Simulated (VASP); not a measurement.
# HfOs (Pm-3m) in VASP: notebook

The runs below take HfOs through single point, relaxation of cell and atoms, with PBEsol.

Program: VASP 6.6.1. These are calculated values, not measurements. Logs are shortened: lines on timing, memory, paths and dates and some standing lists are left out, and cuts for length are marked.

## Step 1: The cell of the first run

Symmetry: Pm-3m, No. 221, cubic system. Conventional cell: a = 3.224 Å, b = 3.224 Å, c = 3.224 Å, α = 90.00°, β = 90.00°, γ = 90.00°. Hf (site symmetry m-3m) is surrounded by 8 Os at 2.79 Å. Os (site symmetry m-3m) has 8 Hf at 2.79 Å as nearest neighbours.

## Step 2: Single point, PBEsol (cell and atoms relaxed by PAW)

The input, INCAR:

```
PREC = Accurate
ENCUT = 520
EDIFF = 1E-7
ISMEAR = -1
SIGMA = 0.1
LREAL = F
LASPH = T
NELM = 80
ALGO = Normal
ISIF = 2
LWAVE = F
LCHARG = F
GGA = PS
NBANDS = 16
```

The input, KPOINTS:

```
Automatic mesh
0
Gamma
  12 12 12
```

The input, POSCAR:

```
HfOs
1.0
    3.2235072649      0.0000000000      0.0000000000
    0.0000000000      3.2235072649      0.0000000000
    0.0000000000      0.0000000000      3.2235072649
Hf Os
1 1
Direct
    0.0000000000      0.0000000000      0.0000000000
    0.5000000000      0.5000000000      0.5000000000
```

Potentials or basis: VASP PAW PBE potentials, release 64 (Hf_pv, Os).

Started as:

```console
$ cat potpaw_PBE.64/Hf_pv/POTCAR potpaw_PBE.64/Os/POTCAR > POTCAR
$ mpirun -np 1 vasp_std > vasp.out
```

OUTCAR:

```text
PREC = Accurate
   ENCUT = 520
   EDIFF = 1E-7
   ISMEAR = -1
   LREAL = F
   LASPH = T
   NELM = 80
   ISIF = 2
   GGA = PS

 ion  position               nearest neighbor table
   1  0.000  0.000  0.000-   2 2.79   2 2.79   2 2.79   2 2.79   2 2.79   2 2.79   2 2.79   2 2.79

   2  0.500  0.500  0.500-   1 2.79   1 2.79   1 2.79   1 2.79   1 2.79   1 2.79   1 2.79   1 2.79

  LATTYP: Found a simple cubic cell.
 ALAT       =     3.2235072649

  Lattice vectors:

 A1 = (   3.2235072649,   0.0000000000,   0.0000000000)
 A2 = (   0.0000000000,   3.2235072649,   0.0000000000)
 A3 = (   0.0000000000,   0.0000000000,   3.2235072649)

Analysis of symmetry for initial positions (statically):
=====================================================================
 Subroutine PRICEL returns:
 Original cell was already a primitive cell.

 Routine SETGRP: Setting up the symmetry group for a
 simple cubic supercell.

 Subroutine GETGRP returns: Found 48 space group operations
 (whereof 48 operations were pure point group operations)
 out of a pool of 48 trial point group operations.

The static configuration has the point symmetry O_h .

Analysis of symmetry for dynamics (positions and initial velocities):
=====================================================================
 Subroutine PRICEL returns:
 Original cell was already a primitive cell.

 Routine SETGRP: Setting up the symmetry group for a
 simple cubic supercell.

 Subroutine GETGRP returns: Found 48 space group operations
 (whereof 48 operations were pure point group operations)
 out of a pool of 48 trial point group operations.

The dynamic configuration has the point symmetry O_h .

 Subroutine INISYM returns: Found 48 space group operations
 (whereof 48 operations are pure point group operations),
 and found     1 'primitive' translations

----------------------------------------------------------------------------------------

                                     Primitive cell

  volume of cell :      33.4955

  direct lattice vectors                    reciprocal lattice vectors
     3.223507265  0.000000000  0.000000000     0.310221109  0.000000000  0.000000000
     0.000000000  3.223507265  0.000000000     0.000000000  0.310221109  0.000000000
     0.000000000  0.000000000  3.223507265     0.000000000  0.000000000  0.310221109

  length of vectors
     3.223507265  3.223507265  3.223507265     0.310221109  0.310221109  0.310221109

  position of ions in fractional coordinates (direct lattice)
     0.000000000  0.000000000  0.000000000
     0.500000000  0.500000000  0.500000000

  ion indices of the primitive-cell ions
   primitive index   ion index
                 1           1
                 2           2

----------------------------------------------------------------------------------------

 KPOINTS: Automatic mesh

Automatic generation of k-mesh.
 Grid dimensions read from file:
 generate k-points for:   12   12   12

 Generating k-lattice:

  Cartesian coordinates                     Fractional coordinates (reciprocal lattice)
     0.025851759  0.000000000  0.000000000     0.083333333  0.000000000  0.000000000
     0.000000000  0.025851759  0.000000000     0.000000000  0.083333333  0.000000000
     0.000000000  0.000000000  0.025851759     0.000000000  0.000000000  0.083333333

  Length of vectors
     0.025851759  0.025851759  0.025851759

  Shift w.r.t. Gamma in fractional coordinates (k-lattice)
     0.000000000  0.000000000  0.000000000

 Subroutine IBZKPT returns following result:
 ===========================================

 Found     84 irreducible k-points:

 Following reciprocal coordinates:
            Coordinates               Weight
  0.000000  0.000000  0.000000      1.000000
  0.083333  0.000000  0.000000      6.000000
  0.166667  0.000000  0.000000      6.000000
  0.250000  0.000000  0.000000      6.000000
  0.333333  0.000000  0.000000      6.000000
  0.416667  0.000000  0.000000      6.000000
[... 16 lines left out ...]
  0.333333  0.333333  0.000000     12.000000
  0.416667  0.333333  0.000000     24.000000
 [... further k-points ...]
   k-points           NKPTS =     84   k-points in BZ     NKDIM =     84   number of bands    NBANDS=     16
   number of dos      NEDOS =    301   number of ions     NIONS =      2
   total plane-waves  NPLWV =  13824
   dimension x,y,z NGX =    24 NGY =   24 NGZ =   24
   dimension x,y,z NGXF=    48 NGYF=   48 NGZF=   48
   ions per type =               1   1
   NGX,Y,Z   is equivalent  to a cutoff of  12.38, 12.38, 12.38 a.u.
   NGXF,Y,Z  is equivalent  to a cutoff of  24.76, 24.76, 24.76 a.u.
 SYSTEM =  unknown system
   PREC   = accura    normal or accurate (medium, high low for compatibility)
   ISTART =      0    job   : 0-new  1-cont  2-samecut
   ICHARG =      2    charge: 1-file 2-atom 10-const
   ISPIN  =      1    spin polarized calculation?
   LNONCOLLINEAR =      F non collinear calculations
   LSORBIT =      F    spin-orbit coupling
   LASPH  =      T    aspherical Exc in radial PAW
   ENCUT  =  520.0 eV  38.22 Ry    6.18 a.u.   5.99  5.99  5.99*2*pi/ulx,y,z
   NELM   =     80;   NELMIN=  2; NELMDL= -5     # of ELM steps
   EDIFF  = 0.1E-06   stopping-criterion for ELM
   LREAL  =      F    real-space projection
   EDIFFG = 0.1E-05   stopping-criterion for IOM
   NSW    =      0    number of steps for IOM
   IBRION =     -1    ionic relax: 0-MD 1-quasi-New 2-CG
   NFREE  =      0    steps in history (QN), initial steepest desc. (CG)
   ISIF   =      2    stress and relaxation
   ISYM   =      2    0-nonsym 1-usesym 2-fastsym
   POTIM  = 0.5000    time-step for ionic-motion
   TEBEG  =    0.0;   TEEND  =   0.0 temperature during run
   PSTRESS=    0.0 pullay stress
   NELECT =      18.0000    total number of electrons
   NUPDOWN=      -1.0000    fix difference up-down
   EMIN   =  10.00;   EMAX   =-10.00  energy-range for DOS
   EFERMI =   0.00;   METHOD = LEGACY
   ISMEAR =    -1;   SIGMA  =   0.10  broadening in eV -4-tet -1-fermi 0-gaus
   EFERMI_NEDOS =   21; number of points for ismear=-14 and -15
   IALGO  =     38    algorithm
   IMIX   =      4    mixing-type and parameters
     AMIX     =   0.40;   BMIX     =  1.00
     AMIX_MAG =   1.60;   BMIX_MAG =  1.00
  volume/ion in A,a.u.               =      16.75       113.02
  Fermi-wavevector in a.u.,A,eV,Ry     =   1.330976  2.515181 24.102695  1.771498
  Thomas-Fermi vector in A             =   2.460022
   LORBIT       =      0    0 simple, 1 ext, 2 COOP (PROOUT), +10 PAW based schemes
   GGA     = PS    functional components
   LHFCALC =     F    Hartree Fock is set to
   AEXX    =    0.0000 exact exchange contribution
   IVDW    =     0    specifies the selected vdW correction
   LEPSILON=     F    determine dielectric tensor
   LRPA    =     F    only Hartree local field effects (RPA)
 non-spin polarized calculation
  energy-cutoff  :      520.00
  volume of cell :       33.50
 maximum number of plane-waves:       922
 NGX is ok and might be reduce to    24
   NGX = 11   NGY = 11   NGZ = 11

 number of electron      18.0000001 magnetization

 Free energy of the ion-electron system (eV)
  ---------------------------------------------------
  ext. energy  EPLUGINS =         0.00000000
  ---------------------------------------------------
  free energy    TOTEN  =       -24.15178226 eV

  energy without entropy =      -24.14384038  energy(sigma->0) =      -24.14781132

 E-fermi :   7.0663     XC(G=0): -12.9481

 val. band max:        6.9180989166   @ k =   0.5000   0.0833   0.0833
 cond. band min:       7.1261737654   @ k =   0.4167   0.0833   0.0833
 fundamental gap:      0.2080748488
 Fermi energy:         7.0662841141

 k-point     1 :       0.0000    0.0000    0.0000
  band No.  band energies     occupation
      1     -23.1578      2.00000
      2     -23.1578      2.00000
      3     -23.1578      2.00000
      4      -2.0262      2.00000
      5       1.6533      2.00000
      6       1.6533      2.00000
[... 8 lines left out ...]
     15      15.2729      0.00000
     16      15.2729      0.00000

 k-point     2 :       0.0833    0.0000    0.0000
  band No.  band energies     occupation
      1     -23.1878      2.00000
      2     -23.1568      2.00000
      3     -23.1568      2.00000
      4      -1.8630      2.00000
      5       1.7284      2.00000
      6       1.7757      2.00000
[... 8 lines left out ...]
     15      14.7074      0.00000
     16      16.2973      0.00000

 k-point     3 :       0.1667    0.0000    0.0000
  band No.  band energies     occupation
      1     -23.2688      2.00000
      2     -23.1538      2.00000
      3     -23.1538      2.00000
      4      -1.3882      2.00000
      5       1.9496      2.00000
      6       2.1097      2.00000
[... 8 lines left out ...]
     15      13.5466      0.00000
     16      18.0515      0.00000

 k-point     4 :       0.2500    0.0000    0.0000
  band No.  band energies     occupation
      1     -23.3774      2.00000
      2     -23.1498      2.00000
      3     -23.1498      2.00000
      4      -0.6453      2.00000
      5       2.3026      2.00000
      6       2.5485      2.00000
[... 8 lines left out ...]
     15      12.6595      0.00000
     16      19.9900      0.00000
[... 324 lines left out ...]
 k-point    22 :       0.5000    0.2500    0.0000
  band No.  band energies     occupation
      1     -23.5428      2.00000
      2     -23.3226      2.00000
      3     -23.1193      2.00000
      4       1.6795      2.00000
      5       2.0224      2.00000
      6       4.3754      2.00000
[... 8 lines left out ...]
     15      13.4882      0.00000
     16      19.0826      0.00000

 k-point    23 :       0.3333    0.3333    0.0000
  band No.  band energies     occupation
      1     -23.4426      2.00000
      2     -23.4155      2.00000
      3     -23.1175      2.00000
      4       1.0818      2.00000
      5       2.1755      2.00000
      6       4.0708      2.00000
[... 8 lines left out ...]
     15      13.8287      0.00000
     16      17.7219      0.00000

 k-point    24 :       0.4167    0.3333    0.0000
  band No.  band energies     occupation
      1     -23.4967      2.00000
      2     -23.4149      2.00000
      3     -23.1106      2.00000
      4       1.2679      2.00000
      5       1.8759      2.00000
      6       3.9653      2.00000
[... 8 lines left out ...]
     15      13.5293      0.00000
     16      18.0522      0.00000

 [... further k-points ...]
[... 5 lines left out ...]
  --------------------------------------------------------------------------------------
  -------------------------------------------------------------------------------------
  Total       -0.1947428     -0.1947428     -0.1947428     -0.0000000     -0.0000000     -0.0000000
  in kB       -9.3150672     -9.3150672     -9.3150672     -0.0000000     -0.0000000     -0.0000000
  external PRESSURE =      -9.3150672 kB  Pullay stress =       0.0000000 kB

 VOLUME and BASIS-vectors are now :
 -----------------------------------------------------------------------------
  energy-cutoff  :      520.00
  volume of cell :       33.50
      direct lattice vectors                 reciprocal lattice vectors
     3.223507265  0.000000000  0.000000000     0.310221109  0.000000000  0.000000000
     0.000000000  3.223507265  0.000000000     0.000000000  0.310221109  0.000000000
     0.000000000  0.000000000  3.223507265     0.000000000  0.000000000  0.310221109

 POSITION                                       TOTAL-FORCE (eV/Angst)
 -----------------------------------------------------------------------------------
      0.00000      0.00000      0.00000         0.000000      0.000000      0.000000
      1.61175      1.61175      1.61175         0.000000      0.000000      0.000000
 -----------------------------------------------------------------------------------
    total drift:                                0.000000      0.000000     -0.000000

  FREE ENERGIE OF THE ION-ELECTRON SYSTEM (eV)
  ---------------------------------------------------
  free  energy   TOTEN  =       -24.1517822559 eV

  energy  without entropy=      -24.1438403767  energy(sigma->0) =      -24.14781132
```

It took 18 s on 1 thread of AMD EPYC 9R45 (Zen 5), shared host; peak memory 0.15 GiB.

What came out:

| Item | Value |
| --- | --- |
| Free energy | -24.1518 eV |
| Pressure | -0.9 GPa |
| Band gap on the k mesh | none (metal or under the smearing width) |

Levels at points of the mesh, in eV from the Fermi level:
```tsv
k point	band 6	band 7	band 8	band 9	band 10	band 11	band 12	band 13
(0.00, 0.00, 0.00)	-5.41	-1.58	-1.58	-1.58	2.56	2.56	6.20	6.20
(0.50, 0.00, 0.00)	-3.64	-1.76	-1.76	-0.97	-0.65	1.11	1.39	1.39
(0.50, 0.50, 0.00)	-3.40	-3.40	0.56	0.73	0.92	0.92	3.36	6.23
(0.50, 0.50, 0.50)	-3.19	-2.07	-2.07	-2.07	0.66	0.66	4.31	6.46
```

Caveat: the PAW data sets were made with another functional, which shifts forces and pressure a little.

## Step 3: Relaxation of cell and atoms, PBEsol (cell and atoms relaxed by PAW)

The input, INCAR:

```
SYSTEM = HfOs
PREC = Accurate
ENCUT = 600
EDIFF = 1E-6
ISMEAR = -1
SIGMA = 0.1
LREAL = .False.
LASPH = .True.
NELM = 60
ALGO = Normal
ISIF = 3
LWAVE = .False.
LCHARG = .False.
GGA = PS
IBRION = 2
NSW = 100
EDIFFG = -0.002
```

The input, KPOINTS:

```
regular mesh
0
Gamma
  12 12 12
  0 0 0
```

The input, POSCAR:

```
HfOs
1.0
    3.2390000000      0.0000000000      0.0000000000
    0.0000000000      3.2390000000      0.0000000000
    0.0000000000      0.0000000000      3.2390000000
Hf Os
1 1
Direct
    0.0000000000      0.0000000000      0.0000000000
    0.5000000000      0.5000000000      0.5000000000
```

Potentials or basis: VASP PAW PBE potentials, release 64 (Hf_pv, Os).

Started as:

```console
$ cat potpaw_PBE.64/Hf_pv/POTCAR potpaw_PBE.64/Os/POTCAR > POTCAR
$ mpirun -np 1 vasp_std > vasp.out
```

Wall time 63 s (1 thread of AMD EPYC 9R45 (Zen 5), shared host); peak memory 0.18 GiB.

The run converged. Its results:

```
Free energy                            : -24.1528 eV
Relaxed volume                         : 16.69 Å³/atom
Relaxed cell                           : a = 3.220 Å, b = 3.220 Å, c = 3.220 Å, α = 90.00°, β = 90.00°, γ = 90.00°
Space group after relaxing (to 0.05 Å) : Pm-3m (No. 221)
Energy gained by relaxing              : 4.1 meV/atom
Ionic steps                            : 4
Pressure after relaxing                : 0.0 GPa
Band gap on the k mesh                 : none (metal or under the smearing width)
```

Step by step:
```tsv
step	energy change (eV)	largest force (eV/Å)	pressure (GPa)	volume (Å³)
1	0.0000	0.0000	-4.26	33.98
2	0.0533	0.0000	13.18	31.81
3	-0.0082	0.0000	-0.09	33.38
4	-0.0082	0.0000	0.01	33.37
```

Final structure:
```cif
data_structure
_symmetry_space_group_name_H-M 'P 1'
_symmetry_Int_Tables_number 1
_cell_length_a 3.2196
_cell_length_b 3.2196
_cell_length_c 3.2196
_cell_angle_alpha 90.000
_cell_angle_beta 90.000
_cell_angle_gamma 90.000
_cell_volume 33.37
loop_
_atom_site_label
_atom_site_type_symbol
_atom_site_fract_x
_atom_site_fract_y
_atom_site_fract_z
_atom_site_occupancy
Hf1 Hf 0.00000 0.00000 0.00000 1
Os1 Os 0.50000 0.50000 0.50000 1
```

Levels at points of the mesh, in eV from the Fermi level:
```csv
k point,band 7,band 8,band 9,band 10,band 11,band 12
"(0.00, 0.00, 0.00)",-1.58,-1.58,-1.58,2.57,2.57,6.23
"(0.50, 0.00, 0.00)",-1.77,-1.77,-0.98,-0.65,1.13,1.39
"(0.50, 0.50, 0.00)",-3.41,0.57,0.74,0.94,0.94,3.37
"(0.50, 0.50, 0.50)",-2.08,-2.08,-2.08,0.67,0.67,4.34
```

Caveat: the PAW data sets were made with another functional, which shifts forces and pressure a little.
